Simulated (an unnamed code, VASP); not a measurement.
# Cross-check of AlCo between VASP and the unnamed code

Aim: how closely do two programs agree when they are given the same cell, functional and k mesh? The cell is taken from a series of runs on this material, whose earlier steps may have relaxed, scaled, displaced or heated it; both programs get it as it stands.

Program: the unnamed code. Level of theory: plane waves, with VASP 6.6.1 beside it; PBEsol. Results are calculated unless marked as measured.

**1. Starting point**

It takes space group P4/mmm (No. 123, tetragonal). Conventional cell: a = 2.709 Å, b = 2.709 Å, c = 2.959 Å, α = 90.00°, β = 90.00°, γ = 90.00°. Al has 8 Co at 2.42 Å and 4 Al at 2.71 Å nearest. Co has 8 Al at 2.42 Å and 4 Co at 2.71 Å nearest. Farther neighbours are not listed.

**2. The unnamed code: zone-centre phonons, PBEsol**

The unnamed code runs on its PAW soft_1 files.

Second derivatives magnify differences that forces hide, and they need a tight electronic threshold.

Contents of input.yaml:

```yaml
crystal:
  lattice:
    - [2.7093205714, 0.0, 0.0]
    - [0.0, 2.7093205714, 0.0]
    - [0.0, 0.0, 2.9594327183]
  atoms:
    - { symbol: Al, position: [0.0, 0.0, 0.0] }
    - { symbol: Co, position: [0.5, 0.5, 0.5] }
kpoints:
  mp_grid: { grid: [16, 16, 16] }
hamiltonian:
  xc: pbesol
  pseudopotentials: { kind: paw, paw: { folder: soft_1 }, xc_functional: pbe }
scf:
  occupations: { method: methfessel_paxton, width: 0.2 }
output:
  eigenvalues: true
phonons:
  method: dfpt
```

Launch:

```sh
> dft run input.yaml --threads 4 --pin off --max-ram 10240MiB --backend cpu --events-out ev --progress --plain --runs-dir out
```

Numbers of over 12 decimals in the logs are rounded to 6 here.

What it wrote:

```text
zone centre: on kpoints.mp_grid the ground state, and the responses unless they are solved on pairs of k-points, stand on 729 of the mesh's 4096 k-points, reduced under 8 symmetry operations, with k and −k counted as one. Each operation leaves every solved displacement unchanged or reverses it
Engine: dft, aarch64-unknown-linux-gnu
Pseudopotentials: kind: paw
Pseudopotential: Al, paw, valence charge 3, recommended cutoff 420 eV (normal), soft_1/Al.paw
Pseudopotential: Co, paw, valence charge 17, recommended cutoff 420 eV (normal), soft_1/Co.paw
Functional definition: PBEsol
  exchange = pbesol_x
  correlation = pbesol_c
Crystal: 2 atoms, lattice volume = 21.723 Å³
Basis set: ecut = 420 eV, 421 PW (Γ), exchange–correlation on 40×40×40 points (8 copies of the dense FFT grid, shifted against one another)
Bands: 14, of which v1, the nominal top of the filled ones, is band 10 counted from 1 (9 counted from 0)
Symmetry: 16 space group operations
k-points: 729 of 4096 (irreducible under 8 space group operations)
Non-local potential: Al, projectors of the file, l = 0: 2, l = 1: 2, l = 2: 1
Non-local potential: Co, projectors of the file, l = 0: 3, l = 1: 2, l = 2: 3, l = 3: 1
PAW form: soft (Blöchl's): semilocal exchange-correlation on the pseudo side does not see the compensation charge
PAW frozen core: Al, regenerated for the run's functional, and the local potential with it (the file was generated under x = pbe(κ = 0.804, μ = 0.219515), c = pbe(β = 0.066725))
PAW frozen core: Co, regenerated for the run's functional, and the local potential with it (the file was generated under x = pbe(κ = 0.804, μ = 0.219515), c = pbe(β = 0.066725))
PAW one-centre angular grid: Al, 110 points (default); XC on 64 Gauss nodes
PAW one-centre angular grid: Co, 590 points (default); XC on 64 Gauss nodes
Initial density: superposition of atomic densities (chi_scale 0.1, normalization cell, long waves kept (reshape's long-wave potential 0.00 eV rms))
Initial wavefunctions: pseudopotential atomic-orbital guess
Functional: x = pbesol(κ = 0.804, μ = 0.123457), c = pbesol(β = 0.046)
SCF iter   1: F=—  HF=-5618.915972 eV  |F-HF|=—  |Δ(HF+E_count)|=         —  Δρ=6.61e-2  dr2=8.25e-1  ethr=3.10e-3  ⟨swp⟩=4.1  Hψ=46542  notcnv=0
preconditioner: auto → none  [metal: Δε(μ)=0.008 eV  Ē_g=8.948 eV  σ=0.200 eV  W_gap=0.03  n_scr=6 (ndim 8)  ℏωp=27.6 eV  f_vac=0.000  D(μ)=0.90/eV (n_scr^D=6)  sad-step TF]
SCF iter   2: F=—  HF=-5618.903285 eV  |F-HF|=—  |Δ(HF+E_count)|=   1.27e-2  S|Δr|=    0.00e0  Δρ=7.46e-2  dr2=1.07e0  ethr=3.10e-3  ⟨swp⟩=1.2  Hψ=16183  notcnv=0
SCF iter   3: F=—  HF=-5618.716791 eV  |F-HF|=—  |Δ(HF+E_count)|=   1.86e-1  S|Δr|=    0.00e0  Δρ=1.60e-2  dr2=4.41e-2  ethr=3.10e-3  ⟨swp⟩=2.1  Hψ=13661  notcnv=0
SCF iter   4: F=—  HF=-5618.709372 eV  |F-HF|=—  |Δ(HF+E_count)|=   7.42e-3  S|Δr|=    0.00e0  Δρ=1.28e-3  dr2=3.01e-4  ethr=2.21e-4  ⟨swp⟩=1.1  Hψ=15662  notcnv=0  defer=16
SCF iter   5: F=—  HF=-5618.709328 eV  |F-HF|=—  |Δ(HF+E_count)|=   4.46e-5  S|Δr|=    0.00e0  Δρ=2.27e-4  dr2=1.01e-5  ethr=1.51e-6  ⟨swp⟩=2.0  Hψ=13899  notcnv=0  defer=16
SCF iter   6: F=—  HF=-5618.709327 eV  |F-HF|=—  |Δ(HF+E_count)|=   5.12e-7  S|Δr|=    0.00e0  Δρ=3.84e-5  dr2=1.08e-7  ethr=5.06e-8  ⟨swp⟩=2.1  Hψ=12902  notcnv=0  defer=16
SCF iter   7: F=—  HF=-5618.709323 eV  |F-HF|=—  |Δ(HF+E_count)|=   3.77e-6  S|Δr|=    0.00e0  Δρ=4.88e-6  dr2=4.31e-9  ethr=5.42e-10  ⟨swp⟩=2.5  Hψ=16866  notcnv=0  defer=20
SCF iter   8: F=—  HF=-5618.709323 eV  |F-HF|=—  |Δ(HF+E_count)|=  8.49e-10  S|Δr|=    0.00e0  Δρ=8.91e-7  dr2=1.07e-10  ethr=2.16e-11  ⟨swp⟩=2.3  Hψ=13076  notcnv=0  defer=20
SCF iter   9: F=—  HF=-5618.709323 eV  |F-HF|=—  |Δ(HF+E_count)|=  9.09e-12  S|Δr|=    0.00e0  Δρ=3.80e-7  dr2=2.63e-11  ethr=1.00e-12  ⟨swp⟩=5.3  Hψ=43517  notcnv=0
SCF iter  10: F=-5618.709323 eV  HF=-5618.709323 eV  |F-HF|=9.09e-13  |Δ(HF+E_count)|=  1.82e-12  S|Δr|=    0.00e0  Δρ=1.31e-8  dr2=3.00e-14  ethr=1.00e-12  ⟨swp⟩=4.6  Hψ=36053  notcnv=0
SCF 1 converged in 10 iterations: F = -5618.709323 eV  dr2 = 3.00e-14
  greatest PAW one-centre occupation: 1.001 electrons in one spin orbital (limit 2), on the Co atom at site 1 (counted from 0), in its partial waves of l = 1
DFPT response loops at Γ: preconditioner auto → Kerker (q_TF=auto, 2.691 Å⁻¹) (partly filled bands, converged f_vac=0.000); β = 1.00, the filter's whole step (`scf.mixing.beta` (0.50) is not read by the response loops under this deck's `scf.mixing.preconditioner`; to damp them name `kerker` or `kerker_dos`, under which they read `scf.mixing.beta`, and type it under 1.00, their step now; both keys bind the ground state too); Broyden in place of MSR1
SCF converged after 10 iterations
Stability not checked: this state was not tested for a lower state beside it, because cold or Methfessel-Paxton smearing, or corrected tetrahedra, fill the levels in a way that the test cannot read (fill_not_monotonic; see scf.lower_state_search)
Free energy (F): -5618.709323 eV
Harris-Foulkes:  -5618.709323 eV  (|F-HF|=9.09e-13)
Internal energy: -5618.707641 eV  (E = F + TS)
E sigma→0 (E₀):  -5618.708903 eV
Entropy (-TS):   -0.001682 eV (-0.841 meV/atom)
Fermi energy:    15.276083 eV
--- Per-component energies (eV) ---
  E_band       = -265.414601
  E_kinetic    = 324.664621
  E_local      = -3422.450275  (includes V_loc(G=0)·N_el)
  E_nonlocal   = 450.686666
  E_hartree    = 1550.313339
  E_xc         = -132.430397
  E_vxc        = -152.112551  (∫ρ·V_xc dr)
  E_paw        = -2000.807527  (= ΣΔE_a)
  E_vpaw       = -566.829707  (= ΣTr[D̂ρ^β])
  E_aug_tail   = -0.000023  (compensation charges beyond the density's cutoff)
  E_ewald      = -2388.891604
  E_core_change = 0.207559  (= ΣΔE_core)
  E_smearing   = -0.001682  (= −TS)
  E_closure    = -0.000000  (closes the sum)
  Σ components = -5618.709323   (vs F -5618.709323, Δ=0.00e0)
--- Band table (eV; the first three rows and the last of 729) ---
  k-point 0: bands = [... 6 lower, 12.2610, 14.5120, 14.5120, 14.8386, 19.6160, 22.8790, 22.8790, 23.8925]
  k-point 1: bands = [... 6 lower, 12.2779, 14.4828, 14.4828, 14.8414, 19.1159, 22.9720, 22.9720, 24.4485]
  k-point 2: bands = [... 6 lower, 12.3265, 14.4015, 14.4015, 14.8492, 18.0872, 23.2434, 23.2434, 24.6247]
  k-point 728: bands = [... 6 lower, 11.2541, 15.0906, 15.4532, 17.6010, 17.9614, 17.9614, 20.2271, 20.8477]
--- Phonons (Γ-DFPT): 4 representative perturbations + reference, on 729 of 4096 k-points (Σ response iterations 12) ---
  k mesh reduced under 8 symmetry operations, with k and −k counted as one. Each operation leaves every solved displacement unchanged or reverses it
  ASR residual: 1.562e-5 → 0.000e0 eV/Å²; symmetrization residual: 1.449e-6 eV/Å²
  ASR residual per site (eV/Å²): 1.56e-5 3.81e-6
  Γ frequencies (cm⁻¹): 0.00 0.00 0.00 352.85 352.85 364.02
  non-analytic LO–TO correction: not included (Born effective charges unavailable; polar crystals: no LO–TO splitting at Γ)
```

It took 19 s on 4 threads of Arm Neoverse V2, shared host; peak memory 0.91 GiB.

(Part 1 of 2 ends here.)

[Lines on the potential files, build, host, timing and source positions are cut from VASP's logs without a mark.]

[Logs are printed without paths, hosts, clocks, repeated set-up lines and the standing remarks that a program may print on its own settings, such as how far it seeks lower states.]

[Hosts, paths, dates, database ids (printed as entryN), source tags and the programs' standing remarks are cut or masked in the printed files.]

[VASP runs that did not converge can be left out without a line of their own.]
